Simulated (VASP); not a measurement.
# KBr (Pm-3m): band edges, masses and strain

The runs below take KBr at its given cell and follow the band edges through several levels. The start is a computed cell from the Materials Project.

Calculated with VASP 6.6.1; LDA; plane waves and PAW (K_sv, Br), in the first sound run; inputs show where later runs differ.

This is a report of a sequence of runs, with most program output left out.

## 1. Set-up

The structure is cubic, space group Pm-3m (No. 221). The conventional cell has a = 4.043 Å, b = 4.043 Å, c = 4.043 Å, α = 90.00°, β = 90.00°, γ = 90.00°. Nearest to K lie 8 Br at 3.50 Å. Nearest to Br lie 8 K at 3.50 Å. Farther neighbours and most contacts between anions are not listed.

Structure file:

```
K Br
1.0
     4.04350    0.00000    0.00000
     0.00000    4.04350    0.00000
     0.00000    0.00000    4.04350
K Br
1 1
Direct
  0.00000 0.00000 0.00000
  0.50000 0.50000 0.50000
```

## 2. Relaxation of the atoms

The cell is kept as given; the atoms are relaxed first, so that no residual force shifts the band edges.

The input, INCAR:

```
SYSTEM = KBr
PREC = Accurate
ENCUT = 400
EDIFF = 1E-06
NELM = 100
ISMEAR = 0
SIGMA = 0.02
LREAL = .FALSE.
ALGO = Normal
GGA = CA
NBANDS = 14
LORBIT = 11
LWAVE = .FALSE.
LCHARG = .FALSE.
KPAR = 4
IBRION = 2
NSW = 40
ISIF = 2
EDIFFG = -0.005
```

The input, POSCAR:

```
KBr
1.0
    4.0434990000      0.0000000000      0.0000000000
    0.0000000000      4.0434990000      0.0000000000
    0.0000000000      0.0000000000      4.0434990000
K Br
1 1
Direct
    0.0000000000      0.0000000000      0.0000000000
    0.5000000000      0.5000000000      0.5000000000
```

The input, KPOINTS:

```
Automatic mesh
0
Gamma
8 8 8
0 0 0
```

The projector-augmented-wave data sets are K_sv and Br (LDA family, release 64).

On the command line:

```bash
mpirun -np 4 vasp_std
```

Wall time 5 s (4 MPI ranks of Intel Xeon 6975P-C (Granite Rapids), shared host); peak memory 0.57 GiB.

The gap is read on the k-mesh alone, so it is an upper bound where the band edges lie off the mesh. The run keeps the 48 symmetry operations of its start, so it cannot find a distortion of lower symmetry.

The forces vanish from the start, and no atom moves.

Numbers from this step:

```
SCF cycles                     : 12
electrons                      : 16
bands                          : 14
irreducible k-points           : 35
symmetry operations            : 48
free energy (TOTEN)            : -6.684 eV
Fermi energy                   : -0.8321 eV
pressure                       : -2.625 GPa
metallic                       : no
valence top at k               : 0.5, 0.5, 0
conduction bottom at k         : 0, 0, 0
least direct gap at k          : 0, 0, 0
gap on the k-mesh              : 3.481 eV
least direct gap on the k-mesh : 3.750 eV
```

## 3. Bands on a dense mesh

A dense even mesh and a path are solved together, since either alone can miss a band edge.

Edit INCAR of step 2 so:

```diff
@@ -10,3 +10,3 @@
 GGA = CA
-NBANDS = 14
+NBANDS = 20
 LORBIT = 11
@@ -15,5 +15,2 @@
 KPAR = 4
-IBRION = 2
-NSW = 40
 ISIF = 2
-EDIFFG = -0.005
```

POSCAR is that of step 2.

The input, KPOINTS:

```
Automatic mesh
0
Gamma
10 10 10
0 0 0
```

The input, KPOINTS_OPT:

```
Line mode
24
Line-mode
Reciprocal
  0.00000000   0.00000000   0.00000000 GAMMA
  0.00000000   0.50000000   0.00000000 X

  0.00000000   0.50000000   0.00000000 X
  0.50000000   0.50000000   0.00000000 M

  0.50000000   0.50000000   0.00000000 M
  0.00000000   0.00000000   0.00000000 GAMMA

  0.00000000   0.00000000   0.00000000 GAMMA
  0.50000000   0.50000000   0.50000000 R

  0.50000000   0.50000000   0.50000000 R
  0.00000000   0.50000000   0.00000000 X

  0.50000000   0.50000000   0.00000000 M
  0.50000000   0.50000000   0.50000000 R
```

On the command line:

```bash
mpirun -np 4 vasp_std
```

It took 20 s on 4 MPI ranks; peak memory 0.75 GiB.

This step gave:

* SCF cycles: 11
* bands: 20
* irreducible k-points: 56
* Fermi energy: -0.8402 eV
* pressure: -2.651 GPa
* least gap on mesh and path: 3.481 eV
* least direct gap on mesh and path: 3.750 eV

The electronic bands at the labelled points (eV, zero at the valence-band top; v1 is the highest filled band, c1 the lowest empty one):

| point | v3 | v2 | v1 | c1 | c2 | c3 | c4 |
| --- | --- | --- | --- | --- | --- | --- | --- |
| Γ | -0.27 | -0.27 | -0.27 | 3.48 | 5.58 | 5.58 | 9.51 |
| 0.48 of the way | -1.24 | -0.26 | -0.26 | 4.62 | 6.01 | 6.62 | 9.37 |
| X | -2.02 | -0.24 | -0.24 | 6.15 | 6.89 | 7.35 | 8.71 |
| 0.52 of the way | -1.72 | -0.94 | -0.12 | 5.80 | 6.38 | 8.08 | 8.44 |
| M | -1.42 | -1.42 | 0.00 | 4.90 | 6.23 | 7.85 | 7.85 |
| 0.48 of the way | -1.29 | -0.98 | -0.18 | 5.52 | 6.31 | 7.52 | 8.50 |
| Γ | -0.27 | -0.27 | -0.27 | 3.48 | 5.58 | 5.58 | 9.51 |
| 0.52 of the way | -1.11 | -0.97 | -0.97 | 6.44 | 7.15 | 7.15 | 7.68 |
| R | -1.46 | -1.46 | -1.46 | 7.10 | 7.10 | 7.10 | 9.19 |
| 0.52 of the way | -1.61 | -0.88 | -0.77 | 6.31 | 6.86 | 7.28 | 8.21 |
| X | -2.02 | -0.24 | -0.24 | 6.15 | 6.89 | 7.35 | 8.71 |
| jump to M | -1.42 | -1.42 | 0.00 | 4.90 | 6.23 | 7.85 | 7.85 |
| 0.52 of the way | -1.44 | -1.44 | -0.87 | 5.84 | 7.40 | 7.40 | 7.87 |
| R | -1.46 | -1.46 | -1.46 | 7.10 | 7.10 | 7.10 | 9.19 |

Of the projections kept (K, Br), the largest for each band there; the rest of the weight can lie on other orbitals:

| point | v3 | v2 | v1 | c1 | c2 | c3 | c4 |
| --- | --- | --- | --- | --- | --- | --- | --- |
| Γ | Br 0.99 | Br 0.99 | Br 0.99 | Br 0.53 | K 0.85 | K 0.85 | K 0.94 |
| X | Br 0.96 | Br 0.99 | Br 0.99 | K 0.51 | K 1.00 | Br 0.58 | Br 1.00 |
| M | Br 0.95 | Br 0.95 | Br 1.00 | K 0.81 | K 0.73 | K 0.88 | K 0.88 |
| Γ | Br 0.99 | Br 0.99 | Br 0.99 | Br 0.53 | K 0.85 | K 0.85 | K 0.94 |
| R | Br 0.98 | Br 0.98 | Br 0.98 | K 0.65 | K 0.65 | K 0.65 | K 0.73 |
| X | Br 0.96 | Br 0.99 | Br 0.99 | K 0.51 | K 1.00 | Br 0.58 | Br 1.00 |

At this level the gap is 3.48 eV. At -2.7 GPa the cell is away from the equilibrium volume of this level: left free, it would shrink.

## 4. Effective masses

Masses follow from the curvature at each edge; two step lengths test the parabola and the numerical noise.

The input, INCAR:

```
SYSTEM = KBr
PREC = Accurate
ENCUT = 400
EDIFF = 1E-08
NELM = 100
ISMEAR = 0
SIGMA = 0.02
LREAL = .FALSE.
ALGO = Normal
GGA = CA
NBANDS = 14
LORBIT = 11
LWAVE = .FALSE.
LCHARG = .FALSE.
KPAR = 4
```

POSCAR is that of step 3.

The input, KPOINTS:

```
Automatic mesh
0
Gamma
8 8 8
0 0 0
```

The input, KPOINTS_OPT:

```
points round the band edges
26
Reciprocal
  0.5000000000   0.5000000000   0.0000000000 1
  0.0000000000   0.0000000000   0.0000000000 1
  0.4948516572   0.5000000000   0.0000000000 1
  0.5051483428   0.5000000000   0.0000000000 1
  0.5000000000   0.4948516572   0.0000000000 1
  0.5000000000   0.5051483428   0.0000000000 1
  0.5000000000   0.5000000000  -0.0051483428 1
  0.5000000000   0.5000000000   0.0051483428 1
  0.4806937144   0.5000000000   0.0000000000 1
  0.5193062856   0.5000000000   0.0000000000 1
  0.5000000000   0.4806937144   0.0000000000 1
  0.5000000000   0.5193062856   0.0000000000 1
  0.5000000000   0.5000000000  -0.0193062856 1
  0.5000000000   0.5000000000   0.0193062856 1
 -0.0051483428   0.0000000000   0.0000000000 1
  0.0051483428   0.0000000000   0.0000000000 1
  0.0000000000  -0.0051483428   0.0000000000 1
  0.0000000000   0.0051483428   0.0000000000 1
  0.0000000000   0.0000000000  -0.0051483428 1
  0.0000000000   0.0000000000   0.0051483428 1
 -0.0193062856   0.0000000000   0.0000000000 1
  0.0193062856   0.0000000000   0.0000000000 1
  0.0000000000  -0.0193062856   0.0000000000 1
  0.0000000000   0.0193062856   0.0000000000 1
  0.0000000000   0.0000000000  -0.0193062856 1
  0.0000000000   0.0000000000   0.0193062856 1
```

On the command line:

```bash
mpirun -np 4 vasp_std
```

The job ended after 7.4 s (4 MPI ranks; peak memory 0.62 GiB).

Numbers from this step:

* SCF cycles: 14
* bands: 14
* irreducible k-points: 35
* Fermi energy: -0.832 eV
* pressure: -2.625 GPa

Central differences; holes have negative curvature. Effective masses along the Cartesian axes:

| edge | band from the gap | direction | step (Å⁻¹) | mass (electron masses) |
| --- | --- | --- | --- | --- |
| VBM | -1 | x | 0.008 | -2.584 |
| VBM | -1 | y | 0.008 | -2.584 |
| VBM | -1 | z | 0.008 | -0.4525 |
| VBM | -1 | x | 0.03 | -3.458 |
| VBM | -1 | y | 0.03 | -3.458 |
| VBM | -1 | z | 0.03 | -0.4732 |
| CBM | 1 | x | 0.008 | 0.3209 |
| CBM | 1 | y | 0.008 | 0.3209 |
| CBM | 1 | z | 0.008 | 0.3209 |
| CBM | 1 | x | 0.03 | 0.3223 |
| CBM | 1 | y | 0.03 | 0.3223 |
| CBM | 1 | z | 0.03 | 0.3223 |

The run ends at a pressure of -2.63 GPa.

## 5. Bands with spin-orbit coupling

This step: LDA, spin-orbit coupling; plane waves and PAW (K_sv, Br) (VASP 6.6.1).

Spin-orbit coupling can split and shift the band edges, more so for heavy elements, so the bands are solved again with spinors.

The input, INCAR:

```
SYSTEM = KBr
PREC = Accurate
ENCUT = 400
EDIFF = 1E-06
NELM = 100
ISMEAR = 0
SIGMA = 0.02
LREAL = .FALSE.
ALGO = Normal
GGA = CA
LNONCOLLINEAR = .TRUE.
MAGMOM = 0 0 0 0 0 0
NBANDS = 28
GGA_COMPAT = .FALSE.
LASPH = .TRUE.
LSORBIT = .TRUE.
LORBIT = 11
LWAVE = .FALSE.
LCHARG = .FALSE.
KPAR = 4
ISIF = 2
```

POSCAR is that of step 4.

KPOINTS is that of step 4.

The input, KPOINTS_OPT:

```
Line mode
16
Line-mode
Reciprocal
  0.00000000   0.00000000   0.00000000 GAMMA
  0.00000000   0.50000000   0.00000000 X

  0.00000000   0.50000000   0.00000000 X
  0.50000000   0.50000000   0.00000000 M

  0.50000000   0.50000000   0.00000000 M
  0.00000000   0.00000000   0.00000000 GAMMA

  0.00000000   0.00000000   0.00000000 GAMMA
  0.50000000   0.50000000   0.50000000 R

  0.50000000   0.50000000   0.50000000 R
  0.00000000   0.50000000   0.00000000 X

  0.50000000   0.50000000   0.00000000 M
  0.50000000   0.50000000   0.50000000 R
```

On the command line:

```bash
mpirun -np 4 vasp_ncl
```

The job ended after 63 s (4 MPI ranks; peak memory 1.1 GiB; 4.1 min of CPU time).

LASPH is on here and off in scalar runs of this session, so a comparison with those holds both changes.

This step gave:

```yaml
scf_cycles: 12
bands: 28
free_energy_toten: -6.716 eV
fermi_energy: -0.7916 eV
pressure: -2.632 GPa
least_gap_on_mesh_and_path: 3.458 eV
least_direct_gap_on_mesh_and_path: 3.586 eV
```

The spin moment in the PAW sphere vanishes on all atoms.

On-site spin-orbit energy by atom:

| atom | on-site spin-orbit energy (eV) |
| --- | --- |
| K1 | -0.0088 |
| Br2 | -0.0553 |

The electronic bands at the labelled points (eV, zero at the valence-band top; v1 is the highest filled band, c1 the lowest empty one):

| point | v4 | v3 | v2 | v1 | c1 | c2 | c3 | c4 |
| --- | --- | --- | --- | --- | --- | --- | --- | --- |
| Γ | -0.13 | -0.13 | -0.13 | -0.13 | 3.46 | 3.46 | 5.56 | 5.56 |
| 0.47 of the way | -0.40 | -0.40 | -0.12 | -0.12 | 4.56 | 4.56 | 5.96 | 5.96 |
| X | -0.42 | -0.42 | -0.11 | -0.11 | 6.13 | 6.13 | 6.87 | 6.87 |
| 0.47 of the way | -0.88 | -0.88 | -0.13 | -0.13 | 5.96 | 5.96 | 6.36 | 6.36 |
| M | -1.32 | -1.32 | 0.00 | 0.00 | 4.88 | 4.88 | 6.21 | 6.21 |
| 0.47 of the way | -0.99 | -0.99 | -0.17 | -0.17 | 5.53 | 5.53 | 6.29 | 6.29 |
| Γ | -0.13 | -0.13 | -0.13 | -0.13 | 3.46 | 3.46 | 5.56 | 5.56 |
| 0.53 of the way | -0.96 | -0.96 | -0.87 | -0.87 | 6.46 | 6.46 | 7.13 | 7.13 |
| R | -1.36 | -1.36 | -1.36 | -1.36 | 7.05 | 7.05 | 7.10 | 7.10 |
| 0.47 of the way | -1.05 | -1.05 | -0.80 | -0.80 | 6.24 | 6.24 | 6.86 | 6.86 |
| X | -0.42 | -0.42 | -0.11 | -0.11 | 6.13 | 6.13 | 6.87 | 6.87 |
| jump to M | -1.32 | -1.32 | 0.00 | 0.00 | 4.88 | 4.88 | 6.21 | 6.21 |
| 0.53 of the way | -1.34 | -1.34 | -0.88 | -0.88 | 5.86 | 5.86 | 7.35 | 7.35 |
| R | -1.36 | -1.36 | -1.36 | -1.36 | 7.05 | 7.05 | 7.10 | 7.10 |

Of the projections kept (K, Br), the largest for each band there; the rest of the weight can lie on other orbitals:

| point | v4 | v3 | v2 | v1 | c1 | c2 | c3 | c4 |
| --- | --- | --- | --- | --- | --- | --- | --- | --- |
| Γ | Br 0.99 | Br 0.99 | Br 0.98 | Br 0.98 | Br 0.53 | Br 0.53 | K 0.85 | K 0.85 |
| X | Br 0.99 | Br 0.99 | Br 0.99 | Br 0.99 | K 0.51 | K 0.51 | K 1.00 | K 1.00 |
| M | Br 0.95 | Br 0.95 | Br 1.00 | Br 1.00 | K 0.81 | K 0.81 | K 0.73 | K 0.73 |
| Γ | Br 0.99 | Br 0.99 | Br 0.99 | Br 0.99 | Br 0.53 | Br 0.53 | K 0.85 | K 0.85 |
| R | Br 0.98 | Br 0.98 | Br 0.98 | Br 0.98 | K 0.66 | K 0.66 | K 0.65 | K 0.65 |
| X | Br 0.99 | Br 0.99 | Br 0.99 | Br 0.99 | K 0.51 | K 0.51 | K 1.00 | K 1.00 |

## 6. Effective masses with spin-orbit coupling

The masses are taken again with the coupling, at the edges of the step before.

Edit INCAR of step 5 so:

```diff
@@ -3,3 +3,3 @@
 ENCUT = 400
-EDIFF = 1E-06
+EDIFF = 1E-08
 NELM = 100
@@ -20,2 +20 @@
 KPAR = 4
-ISIF = 2
```

POSCAR is that of step 5.

KPOINTS is that of step 5.

The input, KPOINTS_OPT:

```
points round the band edges
26
Reciprocal
  0.5000000000   0.5000000000   0.0000000000 1
  0.0000000000   0.0000000000   0.0000000000 1
  0.4948516572   0.5000000000   0.0000000000 1
  0.5051483428   0.5000000000   0.0000000000 1
  0.5000000000   0.4948516572   0.0000000000 1
  0.5000000000   0.5051483428   0.0000000000 1
  0.5000000000   0.5000000000  -0.0051483428 1
  0.5000000000   0.5000000000   0.0051483428 1
  0.4806937144   0.5000000000   0.0000000000 1
  0.5193062856   0.5000000000   0.0000000000 1
  0.5000000000   0.4806937144   0.0000000000 1
  0.5000000000   0.5193062856   0.0000000000 1
  0.5000000000   0.5000000000  -0.0193062856 1
  0.5000000000   0.5000000000   0.0193062856 1
 -0.0051483428   0.0000000000   0.0000000000 1
  0.0051483428   0.0000000000   0.0000000000 1
  0.0000000000  -0.0051483428   0.0000000000 1
  0.0000000000   0.0051483428   0.0000000000 1
  0.0000000000   0.0000000000  -0.0051483428 1
  0.0000000000   0.0000000000   0.0051483428 1
 -0.0193062856   0.0000000000   0.0000000000 1
  0.0193062856   0.0000000000   0.0000000000 1
  0.0000000000  -0.0193062856   0.0000000000 1
  0.0000000000   0.0193062856   0.0000000000 1
  0.0000000000   0.0000000000  -0.0193062856 1
  0.0000000000   0.0000000000   0.0193062856 1
```

On the command line:

```bash
mpirun -np 4 vasp_ncl
```

It took 41 s on 4 MPI ranks; peak memory 1.1 GiB.

This step gave:

```yaml
scf_cycles: 14
pressure: -2.618 GPa
```

The spin moment in the PAW sphere vanishes on all atoms.

On-site spin-orbit energy by atom:

| atom | on-site spin-orbit energy (eV) |
| --- | --- |
| K1 | -0.0088 |
| Br2 | -0.0553 |

Central differences; holes have negative curvature. Effective masses along the Cartesian axes:

| edge | band from the gap | direction | step (Å⁻¹) | mass (electron masses) |
| --- | --- | --- | --- | --- |
| VBM | -1 | x | 0.008 | -2.649 |
| VBM | -2 | x | 0.008 | -2.649 |
| VBM | -1 | y | 0.008 | -2.649 |
| VBM | -2 | y | 0.008 | -2.649 |
| VBM | -1 | z | 0.008 | -0.4588 |
| VBM | -2 | z | 0.008 | -0.4588 |
| VBM | -1 | x | 0.03 | -3.52 |
| VBM | -2 | x | 0.03 | -3.52 |
| VBM | -1 | y | 0.03 | -3.52 |
| VBM | -2 | y | 0.03 | -3.52 |
| VBM | -1 | z | 0.03 | -0.479 |
| VBM | -2 | z | 0.03 | -0.479 |
| CBM | 1 | x | 0.008 | 0.32 |
| CBM | 2 | x | 0.008 | 0.32 |
| CBM | 1 | y | 0.008 | 0.32 |
| CBM | 2 | y | 0.008 | 0.32 |
| CBM | 1 | z | 0.008 | 0.32 |
| CBM | 2 | z | 0.008 | 0.32 |
| CBM | 1 | x | 0.03 | 0.3215 |
| CBM | 2 | x | 0.03 | 0.3215 |
| CBM | 1 | y | 0.03 | 0.3215 |
| CBM | 2 | y | 0.03 | 0.3215 |
| CBM | 1 | z | 0.03 | 0.3215 |
| CBM | 2 | z | 0.03 | 0.3215 |

## 7. Dielectric tensor, Born charges and zone-centre modes

This step: LDA; plane waves and PAW (K_sv, Br) (VASP 6.6.1).

Perturbation theory gives the screening, the Born charges and the zone-centre modes; it wants a tight threshold.

The input, INCAR:

```
SYSTEM = KBr
PREC = Accurate
ENCUT = 400
EDIFF = 1E-08
NELM = 100
ISMEAR = 0
SIGMA = 0.02
LREAL = .FALSE.
ALGO = Normal
GGA = CA
NBANDS = 14
LORBIT = 11
LWAVE = .FALSE.
LCHARG = .FALSE.
KPAR = 4
IBRION = 8
LEPSILON = .TRUE.
```

POSCAR is that of step 6.

The input, KPOINTS:

```
Automatic mesh
0
Gamma
10 10 10
0 0 0
```

On the command line:

```bash
mpirun -np 4 vasp_std
```

The job ended after 3.6 min (4 MPI ranks; peak memory 1.3 GiB; 14 min of CPU time).

Energies printed during the response cycles are not total energies of the cell.

This step gave:

```
bands                          : 14
irreducible k-points           : 56
pressure of the cell           : -2.626 GPa
largest force of the cell      : 0 eV/Å
Fermi energy                   : -0.832 eV
gap on the k-mesh              : 3.482 eV
least direct gap on the k-mesh : 3.751 eV
```

Electronic dielectric tensor with local fields:

```
2.90 0.00 0.00
0.00 2.90 0.00
0.00 0.00 2.90
```

Ionic part of the static dielectric tensor:

```
13.74  0.00  0.00
 0.00 13.74  0.00
 0.00  0.00 13.74
```

Born effective charge (e), principal values of the symmetric part by kind of site:

| atom | atoms with these values | low | middle | high | mean |
| --- | --- | --- | --- | --- | --- |
| K1 | 1 | 1.22 | 1.22 | 1.22 | 1.22 |
| Br2 | 1 | -1.22 | -1.22 | -1.22 | -1.22 |

In full for Br2:

```
-1.22  0.00  0.00
 0.00 -1.22  0.00
 0.00  0.00 -1.22
```

Lines of the infrared spectrum (strongest = 100):

| position (cm⁻¹) | lines merged | squared mode dipole, relative |
| --- | --- | --- |
| 56 | 3 | 100 |

Transverse limit, no LO-TO splitting. Modes at Γ, with each element's share of the kinetic energy:

| mode | frequency (cm⁻¹) | symmetry | IR | K % | Br % |
| --- | --- | --- | --- | --- | --- |
| 1 | -0.3 | acoustic | 1.3e-6 | 32 | 68 |
| 2 | -0.3 | acoustic | 1.3e-6 | 32 | 68 |
| 3 | -0.3 | acoustic | 1.3e-6 | 32 | 68 |
| 4 | 55.6 | T1u | 0.057 | 68 | 32 |
| 5 | 55.6 | T1u | 0.057 | 68 | 32 |
| 6 | 55.6 | T1u | 0.057 | 68 | 32 |

Displacements in mode 6 (55.6 cm⁻¹), the largest set to 1:
```
K1  -1.00  0.00  0.00
Br2  0.48  0.00  0.00
```

## 8. Bands on the mesh of the strain series

The unstrained gap is taken on the mesh of the strained cells, so that mesh errors cancel.

The input, INCAR:

```
SYSTEM = KBr
PREC = Accurate
ENCUT = 400
EDIFF = 1E-06
NELM = 100
ISMEAR = 0
SIGMA = 0.02
LREAL = .FALSE.
ALGO = Normal
GGA = CA
NBANDS = 20
LORBIT = 11
LWAVE = .FALSE.
LCHARG = .FALSE.
KPAR = 4
ISIF = 2
```

POSCAR is that of step 7.

The input, KPOINTS:

```
Automatic mesh
0
Gamma
8 8 8
0 0 0
```

The input, KPOINTS_OPT:

```
Line mode
16
Line-mode
Reciprocal
  0.00000000   0.00000000   0.00000000 GAMMA
  0.00000000   0.50000000   0.00000000 X

  0.00000000   0.50000000   0.00000000 X
  0.50000000   0.50000000   0.00000000 M

  0.50000000   0.50000000   0.00000000 M
  0.00000000   0.00000000   0.00000000 GAMMA

  0.00000000   0.00000000   0.00000000 GAMMA
  0.50000000   0.50000000   0.50000000 R

  0.50000000   0.50000000   0.50000000 R
  0.00000000   0.50000000   0.00000000 X

  0.50000000   0.50000000   0.00000000 M
  0.50000000   0.50000000   0.50000000 R
```

On the command line:

```bash
mpirun -np 4 vasp_std
```

It took 16 s on 4 MPI ranks; peak memory 0.65 GiB; 59 s of CPU time.

This step gave:

| Item | Value |
| --- | --- |
| SCF cycles | 11 |
| bands | 20 |
| irreducible k-points | 35 |
| free energy (TOTEN) | -6.684 eV |
| Fermi energy | -0.734 eV |
| pressure | -2.651 GPa |
| least gap on mesh and path | 3.481 eV |
| least direct gap on mesh and path | 3.750 eV |

The electronic bands at the labelled points (eV, zero at the valence-band top; v1 is the highest filled band, c1 the lowest empty one):

| point | v3 | v2 | v1 | c1 | c2 | c3 | c4 |
| --- | --- | --- | --- | --- | --- | --- | --- |
| Γ | -0.27 | -0.27 | -0.27 | 3.48 | 5.58 | 5.58 | 9.51 |
| 0.47 of the way | -1.21 | -0.26 | -0.26 | 4.58 | 5.99 | 6.58 | 9.38 |
| X | -2.02 | -0.24 | -0.24 | 6.15 | 6.89 | 7.35 | 8.71 |
| 0.47 of the way | -1.77 | -0.84 | -0.14 | 5.98 | 6.38 | 7.89 | 8.58 |
| M | -1.42 | -1.42 | 0.00 | 4.90 | 6.23 | 7.85 | 7.85 |
| 0.47 of the way | -1.30 | -1.00 | -0.18 | 5.55 | 6.31 | 7.59 | 8.47 |
| Γ | -0.27 | -0.27 | -0.27 | 3.48 | 5.58 | 5.58 | 9.51 |
| 0.53 of the way | -1.11 | -0.99 | -0.99 | 6.49 | 7.16 | 7.16 | 7.64 |
| R | -1.46 | -1.46 | -1.46 | 7.10 | 7.10 | 7.10 | 9.19 |
| 0.47 of the way | -1.56 | -0.98 | -0.87 | 6.26 | 6.88 | 7.42 | 8.15 |
| X | -2.02 | -0.24 | -0.24 | 6.15 | 6.89 | 7.35 | 8.71 |
| jump to M | -1.42 | -1.42 | 0.00 | 4.90 | 6.23 | 7.85 | 7.85 |
| 0.53 of the way | -1.45 | -1.45 | -0.90 | 5.88 | 7.38 | 7.38 | 7.93 |
| R | -1.46 | -1.46 | -1.46 | 7.10 | 7.10 | 7.10 | 9.19 |

Of the projections kept (K, Br), the largest for each band there; the rest of the weight can lie on other orbitals:

(Unchanged from step 3.)

On this path the gap is indirect, 3.48 eV, with the valence top at M and the conduction bottom at Γ. The least direct gap is 3.75 eV.

## 9. Strained cell, atoms relaxed, strain hydrostatic -0.5 %

Strain can move atoms inside the cell where symmetry leaves them free, so a relaxation comes before the gap is read.

Edit INCAR of step 8 so:

```diff
@@ -10,3 +10,3 @@
 GGA = CA
-NBANDS = 20
+NBANDS = 14
 LORBIT = 11
@@ -15,2 +15,5 @@
 KPAR = 4
+IBRION = 2
+NSW = 30
 ISIF = 2
+EDIFFG = -0.003
```

The input, POSCAR:

```
KBr
1.0
    4.0232815050      0.0000000000      0.0000000000
    0.0000000000      4.0232815050      0.0000000000
    0.0000000000      0.0000000000      4.0232815050
K Br
1 1
Direct
    0.0000000000      0.0000000000      0.0000000000
    0.5000000000      0.5000000000      0.5000000000
```

KPOINTS is that of step 8.

On the command line:

```bash
mpirun -np 4 vasp_std
```

Wall time 5.4 s (4 MPI ranks); peak memory 0.57 GiB; 18 s of CPU time.

The forces vanish from the start, and no atom moves.

Numbers from this step:

```
SCF cycles                     : 12
bands                          : 14
free energy (TOTEN)            : -6.700 eV
Fermi energy                   : -0.6913 eV
pressure                       : -2.468 GPa
gap on the k-mesh              : 3.526 eV
least direct gap on the k-mesh : 3.800 eV
```

(Part 1 of 2 ends here.)

[Lines on the potential files, build, host, timing and source positions are cut from VASP's logs without a mark.]

[Logs are printed without paths, hosts, clocks, repeated set-up lines and the standing remarks that a program may print on its own settings, such as how far it seeks lower states.]

[Hosts, paths, dates, database ids (printed as entryN), source tags and the programs' standing remarks are cut or masked in the printed files.]

[In band tables of VASP the shares of atoms and orbitals are scaled to a sum of 1 inside the atoms' spheres.]
